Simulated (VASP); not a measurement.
# Shielding tensors and field gradients of Si, part 4 of 4

What are the shielding tensors of Si? The cell has space group Fd-3m, a computed entry that need not be the common form of this compound. The start is a computed cell from the Materials Project.

VASP 6.6.1, plane waves and PAW; the level of theory is named at each step.

So far. Step 2 (Ground state): The cell has a gap of 0.586 eV on this mesh. Step 4 (Atoms moved): Against the first run the largest change is +0.6 ppm, on Si1.

## 5. Higher-order stencil

Level of this step: chemical shifts by linear response (GIPAW), PBE; plane waves and PAW (Si) (VASP).

ICHIBARE = 2 takes the k-derivative for the susceptibility to higher order.

Contents of INCAR:

```
SYSTEM = Si
PREC = Accurate
ENCUT = 350
EDIFF = 1E-09
NELM = 100
ISMEAR = 0
SIGMA = 0.01
LREAL = .FALSE.
ALGO = Normal
GGA = PE
NBANDS = 10
LWAVE = .FALSE.
LCHARG = .FALSE.
KPAR = 2
LCHIMAG = .TRUE.
LEFG = .TRUE.
DQ = 0.001
ICHIBARE = 2
LNMR_SYM_RED = .TRUE.
```

Contents of POSCAR:

```
Si
1.0
    0.0000000000      2.7218511865      2.7218511865
    2.7218511865      0.0000000000      2.7218511865
    2.7218511865      2.7218511865      0.0000000000
Si
2
Direct
    0.5000000000      0.5000000000      0.5000000000
    0.7500000000      0.7500000000      0.7500000000
```

Contents of KPOINTS:

```
Automatic mesh
0
Gamma
9 9 9
0 0 0
```

PAW data sets: Si (PBE family, release 64).

Started as:

```console
mpirun -np 2 vasp_std
```

Output:

```text
[... set-up lines as in an earlier step ...]
 entering main loop
       N       E                     dE             d eps       ncg     rms          rms(c)
[... 16 cycles as in an earlier step ...]
ion   1
     0.0000000    -0.0000000     0.0000000     0.0000000    -0.0000000    -0.0000000
     0.0000353    -0.0000000     0.0000000     0.0000000    -0.0000000    -0.0000000
     0.0000487    -0.0000000     0.0000000     0.0000000    -0.0000000    -0.0000000
     0.0000670    -0.0000000     0.0000000     0.0000000    -0.0000000    -0.0000000
     0.0000923    -0.0000000     0.0000000     0.0000000    -0.0000000    -0.0000000

     0.0000000    -0.0000000     0.0000000     0.0000000    -0.0000000    -0.0000000
     0.0000353    -0.0000000     0.0000000     0.0000000    -0.0000000    -0.0000000
     0.0000487    -0.0000000     0.0000000     0.0000000    -0.0000000    -0.0000000
     0.0000670    -0.0000000     0.0000000     0.0000000    -0.0000000    -0.0000000
     0.0000923    -0.0000000     0.0000000     0.0000000    -0.0000000    -0.0000000

ion   2
     0.0000000    -0.0000000     0.0000000     0.0000000    -0.0000000    -0.0000000
     0.0000353    -0.0000000     0.0000000     0.0000000    -0.0000000    -0.0000000
     0.0000487    -0.0000000     0.0000000     0.0000000    -0.0000000    -0.0000000
     0.0000670    -0.0000000     0.0000000     0.0000000    -0.0000000    -0.0000000
     0.0000923    -0.0000000     0.0000000     0.0000000    -0.0000000    -0.0000000

     0.0000000    -0.0000000     0.0000000     0.0000000    -0.0000000    -0.0000000
     0.0000353    -0.0000000     0.0000000     0.0000000    -0.0000000    -0.0000000
     0.0000487    -0.0000000     0.0000000     0.0000000    -0.0000000    -0.0000000
     0.0000670    -0.0000000     0.0000000     0.0000000    -0.0000000    -0.0000000
     0.0000923    -0.0000000     0.0000000     0.0000000    -0.0000000    -0.0000000

   1 F= -.10844036E+02 E0= -.10844036E+02  d E =-.207351E-33
[... 2 cycles as in an earlier step ...]
BDIR= 1  IDIR= 2  IQ= -2
DAV:   1     0.114373732286E+02    0.11437E+02   -0.51484E-02   774   0.629E-01
DAV:   2     0.114373023794E+02   -0.70849E-04   -0.70849E-04   772   0.159E-01
DAV:   3     0.114373019868E+02   -0.39262E-06   -0.39266E-06   948   0.164E-02
DAV:   4     0.114373019847E+02   -0.20589E-08   -0.20311E-08   802   0.848E-04
DAV:   5     0.114373019847E+02    0.16097E-10   -0.26141E-10   922   0.978E-05
       N       E                     dE             d eps       ncg     rms
RMM:   1    -0.175004903764E+02   -0.17500E+02   -0.51173E+01  1570   0.208E+01
RMM:   2    -0.181180835034E+02   -0.61759E+00   -0.76486E-01  1614   0.422E+00
RMM:   3    -0.181379838964E+02   -0.19900E-01   -0.30465E-02  1626   0.720E-01
RMM:   4    -0.181389014940E+02   -0.91760E-03   -0.19752E-03  1643   0.155E-01
RMM:   5    -0.181389417848E+02   -0.40291E-04   -0.70070E-05  1650   0.301E-02
RMM:   6    -0.181389444593E+02   -0.26745E-05   -0.53357E-06  1637   0.707E-03
RMM:   7    -0.181389446575E+02   -0.19817E-06   -0.32992E-07  1624   0.158E-03
RMM:   8    -0.181389446758E+02   -0.18346E-07   -0.38838E-08  1573   0.399E-04
RMM:   9    -0.181389446772E+02   -0.13118E-08   -0.20815E-09  1352   0.994E-05
RMM:  10    -0.181389446773E+02   -0.12168E-09   -0.21379E-10  1219   0.423E-05
BDIR= 1  IDIR= 2  IQ= -1
[... 2 cycles as in an earlier step ...]
DAV:   3     0.114318714008E+02   -0.98270E-07   -0.98281E-07   950   0.820E-03
DAV:   4     0.114318714003E+02   -0.54007E-09   -0.52316E-09   802   0.425E-04
       N       E                     dE             d eps       ncg     rms
[... 8 cycles as in an earlier step ...]
RMM:   9    -0.181867588658E+02   -0.12875E-08   -0.20101E-09  1365   0.942E-05
RMM:  10    -0.181867588660E+02   -0.11950E-09   -0.21240E-10  1227   0.410E-05
BDIR= 1  IDIR= 2  IQ=  0
DAV:   1     0.114259465849E+02    0.11426E+02    0.49416E-13   392   0.483E-06
DAV:   2     0.114259465849E+02    0.41211E-11   -0.15703E-13   378   0.175E-06
       N       E                     dE             d eps       ncg     rms
[... 7 cycles as in an earlier step ...]
RMM:   8    -0.182365933763E+02   -0.19923E-07   -0.42621E-08  1504   0.373E-04
RMM:   9    -0.182365933776E+02   -0.13780E-08   -0.21374E-09  1287   0.899E-05
RMM:  10    -0.182365933778E+02   -0.13344E-09   -0.24400E-10  1154   0.403E-05
BDIR= 1  IDIR= 2  IQ=  1
[... 2 cycles as in an earlier step ...]
DAV:   3     0.114195320704E+02   -0.91094E-07   -0.91124E-07   934   0.777E-03
DAV:   4     0.114195320699E+02   -0.52811E-09   -0.51041E-09   836   0.410E-04
       N       E                     dE             d eps       ncg     rms
[... 9 cycles as in an earlier step ...]
RMM:  10    -0.182884973165E+02   -0.13859E-09   -0.23953E-10  1215   0.416E-05
BDIR= 1  IDIR= 2  IQ=  2
DAV:   1     0.114127049741E+02    0.11413E+02   -0.51313E-02   776   0.629E-01
DAV:   2     0.114126333595E+02   -0.71615E-04   -0.71615E-04   792   0.159E-01
DAV:   3     0.114126329992E+02   -0.36036E-06   -0.36035E-06   910   0.154E-02
DAV:   4     0.114126329970E+02   -0.21646E-08   -0.21600E-08   828   0.859E-04
DAV:   5     0.114126329970E+02   -0.34690E-10   -0.25228E-10   924   0.936E-05
       N       E                     dE             d eps       ncg     rms
RMM:   1    -0.176765678674E+02   -0.17677E+02   -0.52300E+01  1573   0.207E+01
RMM:   2    -0.183207172205E+02   -0.64415E+00   -0.77961E-01  1613   0.422E+00
RMM:   3    -0.183415250172E+02   -0.20808E-01   -0.31819E-02  1634   0.720E-01
RMM:   4    -0.183425052327E+02   -0.98022E-03   -0.21079E-03  1636   0.156E-01
RMM:   5    -0.183425507839E+02   -0.45551E-04   -0.78221E-05  1642   0.306E-02
RMM:   6    -0.183425539150E+02   -0.31311E-05   -0.60589E-06  1623   0.719E-03
RMM:   7    -0.183425541631E+02   -0.24802E-06   -0.41727E-07  1625   0.165E-03
RMM:   8    -0.183425541892E+02   -0.26158E-07   -0.56878E-08  1561   0.431E-04
RMM:   9    -0.183425541909E+02   -0.17109E-08   -0.26210E-09  1359   0.103E-04
RMM:  10    -0.183425541911E+02   -0.15886E-09   -0.26853E-10  1217   0.429E-05
BDIR= 1  IDIR= 3  IQ= -2
DAV:   1     0.115547008922E+02    0.11555E+02   -0.26252E-02   788   0.577E-01
DAV:   2     0.115546379046E+02   -0.62988E-04   -0.62988E-04   784   0.149E-01
DAV:   3     0.115546375392E+02   -0.36535E-06   -0.36537E-06   918   0.152E-02
DAV:   4     0.115546375370E+02   -0.21710E-08   -0.21896E-08   826   0.880E-04
DAV:   5     0.115546375370E+02   -0.12957E-10   -0.28598E-10   860   0.101E-04
       N       E                     dE             d eps       ncg     rms
RMM:   1    -0.337903209922E+02   -0.33790E+02   -0.12841E+02  1604   0.227E+01
[...]
RMM:   1    -0.336488826513E+02   -0.33649E+02   -0.12743E+02  1603   0.227E+01
RMM:   2    -0.346496080593E+02   -0.10007E+01   -0.10180E+00  1634   0.386E+00
RMM:   3    -0.346823544465E+02   -0.32746E-01   -0.44683E-02  1622   0.655E-01
RMM:   4    -0.346840849119E+02   -0.17305E-02   -0.35291E-03  1647   0.158E-01
RMM:   5    -0.346841773654E+02   -0.92453E-04   -0.11122E-04  1635   0.307E-02
RMM:   6    -0.346841826867E+02   -0.53213E-05   -0.12971E-05  1645   0.785E-03
RMM:   7    -0.346841831109E+02   -0.42413E-06   -0.45672E-07  1617   0.170E-03
RMM:   8    -0.346841831347E+02   -0.23841E-07   -0.57438E-08  1503   0.441E-04
RMM:   9    -0.346841831369E+02   -0.21776E-08   -0.25575E-09  1316   0.113E-04
RMM:  10    -0.346841831370E+02   -0.15245E-09   -0.33062E-10  1239   0.485E-05
BDIR= 3  IDIR= 1  IQ= -1
[... 2 cycles as in an earlier step ...]
DAV:   3     0.114445339159E+02   -0.94396E-07   -0.94376E-07   950   0.790E-03
DAV:   4     0.114445339155E+02   -0.42457E-09   -0.44776E-09   840   0.374E-04
       N       E                     dE             d eps       ncg     rms
[... 8 cycles as in an earlier step ...]
RMM:   9    -0.347623649153E+02   -0.17320E-08   -0.19103E-09  1324   0.104E-04
RMM:  10    -0.347623649154E+02   -0.11389E-09   -0.25347E-10  1245   0.453E-05
BDIR= 3  IDIR= 1  IQ=  0
DAV:   1     0.114259465849E+02    0.11426E+02    0.48784E-13   392   0.483E-06
DAV:   2     0.114259465849E+02   -0.32411E-10   -0.45720E-13   378   0.175E-06
       N       E                     dE             d eps       ncg     rms
[... 8 cycles as in an earlier step ...]
RMM:   9    -0.348338799422E+02   -0.16569E-08   -0.18035E-09  1310   0.993E-05
RMM:  10    -0.348338799423E+02   -0.10824E-09   -0.24932E-10  1228   0.440E-05
BDIR= 3  IDIR= 1  IQ=  1
[... 3 cycles as in an earlier step ...]
DAV:   4     0.114069616763E+02   -0.41155E-09   -0.40702E-09   800   0.351E-04
       N       E                     dE             d eps       ncg     rms
[... 8 cycles as in an earlier step ...]
RMM:   9    -0.348985421733E+02   -0.16699E-08   -0.18209E-09  1321   0.100E-04
RMM:  10    -0.348985421734E+02   -0.10880E-09   -0.24392E-10  1243   0.442E-05
BDIR= 3  IDIR= 1  IQ=  2
DAV:   1     0.113876685675E+02    0.11388E+02   -0.49094E-02   798   0.643E-01
DAV:   2     0.113875929690E+02   -0.75598E-04   -0.75598E-04   768   0.161E-01
DAV:   3     0.113875925613E+02   -0.40773E-06   -0.40777E-06   988   0.167E-02
DAV:   4     0.113875925597E+02   -0.15555E-08   -0.15742E-08   806   0.699E-04
DAV:   5     0.113875925597E+02   -0.53456E-10   -0.20410E-10   908   0.793E-05
       N       E                     dE             d eps       ncg     rms
RMM:   1    -0.340076955033E+02   -0.34008E+02   -0.12961E+02  1607   0.227E+01
RMM:   2    -0.349248105480E+02   -0.91712E+00   -0.94190E-01  1626   0.371E+00
RMM:   3    -0.349545809347E+02   -0.29770E-01   -0.40524E-02  1620   0.627E-01
RMM:   4    -0.349561350022E+02   -0.15541E-02   -0.31786E-03  1650   0.150E-01
RMM:   5    -0.349562136128E+02   -0.78611E-04   -0.91639E-05  1631   0.287E-02
RMM:   6    -0.349562178986E+02   -0.42859E-05   -0.10386E-05  1638   0.721E-03
RMM:   7    -0.349562182368E+02   -0.33819E-06   -0.35135E-07  1611   0.154E-03
RMM:   8    -0.349562182555E+02   -0.18703E-07   -0.44398E-08  1495   0.395E-04
RMM:   9    -0.349562182574E+02   -0.18091E-08   -0.20324E-09  1314   0.103E-04
RMM:  10    -0.349562182575E+02   -0.12690E-09   -0.27836E-10  1227   0.452E-05
BDIR= 3  IDIR= 2  IQ= -2
DAV:   1     0.114373732286E+02    0.11437E+02   -0.51484E-02   774   0.629E-01
DAV:   2     0.114373023794E+02   -0.70849E-04   -0.70849E-04   772   0.159E-01
DAV:   3     0.114373019868E+02   -0.39265E-06   -0.39266E-06   948   0.164E-02
DAV:   4     0.114373019847E+02   -0.20242E-08   -0.20312E-08   802   0.848E-04
DAV:   5     0.114373019847E+02   -0.73111E-10   -0.26198E-10   922   0.978E-05
       N       E                     dE             d eps       ncg     rms
RMM:   1    -0.334664705978E+02   -0.33466E+02   -0.13154E+02  1600   0.228E+01
RMM:   2    -0.340055054006E+02   -0.53903E+00   -0.73902E-01  1598   0.335E+00
RMM:   3    -0.340287403002E+02   -0.23235E-01   -0.28431E-02  1595   0.556E-01
RMM:   4    -0.340300061561E+02   -0.12659E-02   -0.28284E-03  1623   0.130E-01
RMM:   5    -0.340300700932E+02   -0.63937E-04   -0.68133E-05  1611   0.249E-02
RMM:   6    -0.340300734515E+02   -0.33582E-05   -0.84558E-06  1611   0.620E-03
RMM:   7    -0.340300737212E+02   -0.26977E-06   -0.26034E-07  1597   0.130E-03
RMM:   8    -0.340300737349E+02   -0.13685E-07   -0.33596E-08  1483   0.327E-04
RMM:   9    -0.340300737363E+02   -0.13199E-08   -0.13737E-09  1284   0.845E-05
RMM:  10    -0.340300737363E+02   -0.80078E-10   -0.18828E-10  1190   0.402E-05
BDIR= 3  IDIR= 2  IQ= -1
[... 2 cycles as in an earlier step ...]
DAV:   3     0.114318714008E+02   -0.98298E-07   -0.98281E-07   950   0.820E-03
DAV:   4     0.114318714003E+02   -0.49340E-09   -0.52313E-09   802   0.425E-04
       N       E                     dE             d eps       ncg     rms
[... 8 cycles as in an earlier step ...]
RMM:   9    -0.338346569142E+02   -0.13263E-08   -0.13895E-09  1289   0.849E-05
RMM:  10    -0.338346569143E+02   -0.81485E-10   -0.18954E-10  1194   0.405E-05
BDIR= 3  IDIR= 2  IQ=  0
DAV:   1     0.114259465849E+02    0.11426E+02    0.46885E-13   392   0.483E-06
DAV:   2     0.114259465849E+02   -0.30221E-10   -0.26652E-13   378   0.175E-06
       N       E                     dE             d eps       ncg     rms
[... 9 cycles as in an earlier step ...]
RMM:  10    -0.336349946857E+02   -0.82956E-10   -0.18916E-10  1173   0.403E-05
BDIR= 3  IDIR= 2  IQ=  1
[... 2 cycles as in an earlier step ...]
DAV:   3     0.114195320704E+02   -0.91118E-07   -0.91124E-07   934   0.777E-03
DAV:   4     0.114195320699E+02   -0.49683E-09   -0.51042E-09   836   0.410E-04
       N       E                     dE             d eps       ncg     rms
[... 8 cycles as in an earlier step ...]
RMM:   9    -0.334311804224E+02   -0.13761E-08   -0.15153E-09  1303   0.880E-05
RMM:  10    -0.334311804225E+02   -0.85251E-10   -0.19293E-10  1203   0.411E-05
BDIR= 3  IDIR= 2  IQ=  2
DAV:   1     0.114127049741E+02    0.11413E+02   -0.51313E-02   776   0.629E-01
DAV:   2     0.114126333595E+02   -0.71615E-04   -0.71615E-04   792   0.159E-01
DAV:   3     0.114126329992E+02   -0.36039E-06   -0.36035E-06   910   0.154E-02
DAV:   4     0.114126329970E+02   -0.21839E-08   -0.21600E-08   828   0.859E-04
DAV:   5     0.114126329970E+02    0.29054E-10   -0.25235E-10   924   0.936E-05
       N       E                     dE             d eps       ncg     rms
RMM:   1    -0.325470466564E+02   -0.32547E+02   -0.12580E+02  1599   0.227E+01
RMM:   2    -0.331959648794E+02   -0.64892E+00   -0.82122E-01  1603   0.359E+00
RMM:   3    -0.332218667654E+02   -0.25902E-01   -0.32545E-02  1592   0.598E-01
RMM:   4    -0.332232862154E+02   -0.14195E-02   -0.31221E-03  1626   0.141E-01
RMM:   5    -0.332233617555E+02   -0.75540E-04   -0.84834E-05  1613   0.271E-02
RMM:   6    -0.332233659938E+02   -0.42383E-05   -0.10691E-05  1621   0.684E-03
RMM:   7    -0.332233663343E+02   -0.34055E-06   -0.34592E-07  1598   0.145E-03
RMM:   8    -0.332233663526E+02   -0.18256E-07   -0.44976E-08  1489   0.370E-04
RMM:   9    -0.332233663542E+02   -0.16371E-08   -0.18608E-09  1292   0.933E-05
RMM:  10    -0.332233663543E+02   -0.10552E-09   -0.23483E-10  1204   0.429E-05
       N       E                     dE             d eps       ncg     rms
RLQ:   1    -0.341338668960E-01   -0.34134E-01   -0.47302E-02   909   0.107E+00
RLQ:   2    -0.355271167577E-01   -0.13932E-02   -0.46569E-03  1405   0.174E-01
RLQ:   3    -0.356243897050E-01   -0.97273E-04   -0.11109E-04  1394   0.331E-02
RLQ:   4    -0.356283250834E-01   -0.39354E-05   -0.11950E-05  1423   0.482E-03
RLQ:   5    -0.356285927412E-01   -0.26766E-06   -0.42055E-07  1343   0.110E-03
RLQ:   6    -0.356286084712E-01   -0.15730E-07   -0.39526E-08  1169   0.251E-04
RLQ:   7    -0.356286098046E-01   -0.13334E-08   -0.30211E-09  1033   0.768E-05
RLQ:   8    -0.356286098626E-01   -0.57987E-10   -0.10152E-10   908   0.356E-05
```

Elapsed: 51 s, on 2 MPI ranks of Intel Xeon 6975P-C (Granite Rapids), shared host; peak memory 0.3 GiB.

OUTCAR, selected parts (step 5):

```text
   NELECT =       8.0000    total number of electrons

  ORBITAL MAGNETIC SUSCEPTIBILITY, excluding core contribution
 -------------------------------------------------------------
  Approximate magnetic susceptibility, pGv (10^-6 cm^3/mole)
     1        -94.555251          0.000000          0.000000
     2          0.000000        -94.555251         -0.000000
     3          0.000000         -0.000000        -94.555251
 -------------------------------------------------------------
  Approximate magnetic susceptibility, vGv (10^-6 cm^3/mole)
     1        -78.351294         -0.000000          0.000000
     2          0.000000        -78.351294         -0.000000
     3          0.000000         -0.000000        -78.351294

  BDIR labels direction of applied magnetic field (i.e. B0)
  For BDIR==1, B0 along x-axis, etc.
  Induced field listed along cartesian directions for each BDIR
 ------------------------------------------------------------------------------------------
                 EXCLUDING G=0 CONTRIBUTION              INCLUDING G=0 CONTRIBUTION
 ------------------------------------------------------------------------------------------
  ion  BDIR            X           Y           Z                X           Y           Z
          (   iso_shield        span        skew ) (   iso_shield        span        skew )
 ------------------------------------------------------------------------------------------
    1     1     374.5853     -0.0000     -0.0000         408.8312     -0.0000     -0.0000
          2       0.0000    374.5853     -0.0000           0.0000    408.8312      0.0000
          3       0.0000      0.0000    374.5853           0.0000      0.0000    408.8312
          (     374.5853      0.0000      0.0000 ) (     408.8312      0.0000      0.0000 )

    2     1     374.5853      0.0000     -0.0000         408.8312      0.0000     -0.0000
          2       0.0000    374.5853     -0.0000           0.0000    408.8312     -0.0000
          3       0.0000      0.0000    374.5853           0.0000      0.0000    408.8312
          (     374.5853      0.0000      0.0000 ) (     408.8312      0.0000      0.0000 )
 ------------------------------------------------------------------------------------------

[... 14 parts as in an earlier step ...]

[... 1 further part left out ...]
```

Numbers from this step:

```
free energy (TOTEN)            : -10.84 eV
Fermi energy                   : 5.837 eV
pressure                       : 1.211 GPa
gap on the k-mesh              : 0.5986 eV
least direct gap on the k-mesh : 2.563 eV
```

Valence and core; the G = 0 term is that of a spherical sample. NMR shielding, by row:

```tsv
atom	isotropic shielding (ppm)	span (ppm)	skew	isotropic shielding without the G = 0 term (ppm)
Si1	408.8	0	-	374.6
Si2	408.8	0	-	374.6
```

Electric field gradients, by row:

```tsv
atom	Vxx (V/Å²)	Vyy (V/Å²)	Vzz (V/Å²)	asymmetry
Si1	0	0	0	-
Si2	0	0	0	-
```

Against the first run the largest change is +0.1 ppm, on Si1.

## 6. Summary

This step: chemical shifts by linear response (GIPAW), PBE; plane waves and PAW (VASP 6.6.1).

This step runs nothing: it gathers the runs above.

Isotropic shieldings. Cost is wall time times ranks on a shared host. Shieldings by setting:

```tsv
run	ENCUT (eV)	k mesh	Si1 a (ppm)	cost (core minutes)
first run	350	9x9x9	408.8	1.07
higher-order stencil	350	9x9x9	408.8	1.7
```

## 7. Results

| Property | Result |
| --- | --- |
| Si, isotropic shielding | 408.8 ppm |

In words: At PBE the isotropic shieldings are Si 408.8 ppm. In the first run all tensors are isotropic to 0.5 ppm, as the cubic site symmetry asks. In the undistorted cell the field gradients vanish by symmetry; what its table shows is numerical noise. Against the first shielding run, the one with higher-order stencil moves the shieldings by at most 0.052 ppm. Shifts were not obtained, since a shift is the shielding of a reference compound, computed alike, less these values. The G = 0 term is the part set by the sample's shape, taken here for a sphere. No finer mesh was run. The cell has space group Fd-3m, a computed entry that need not be the common form of this compound.

[Lines on the potential files, build, host, timing and source positions are cut from VASP's logs without a mark.]

[Logs are printed without paths, hosts, clocks, repeated set-up lines and the standing remarks that a program may print on its own settings, such as how far it seeks lower states.]

[Hosts, paths, dates, database ids (printed as entryN), source tags and the programs' standing remarks are cut or masked in the printed files.]
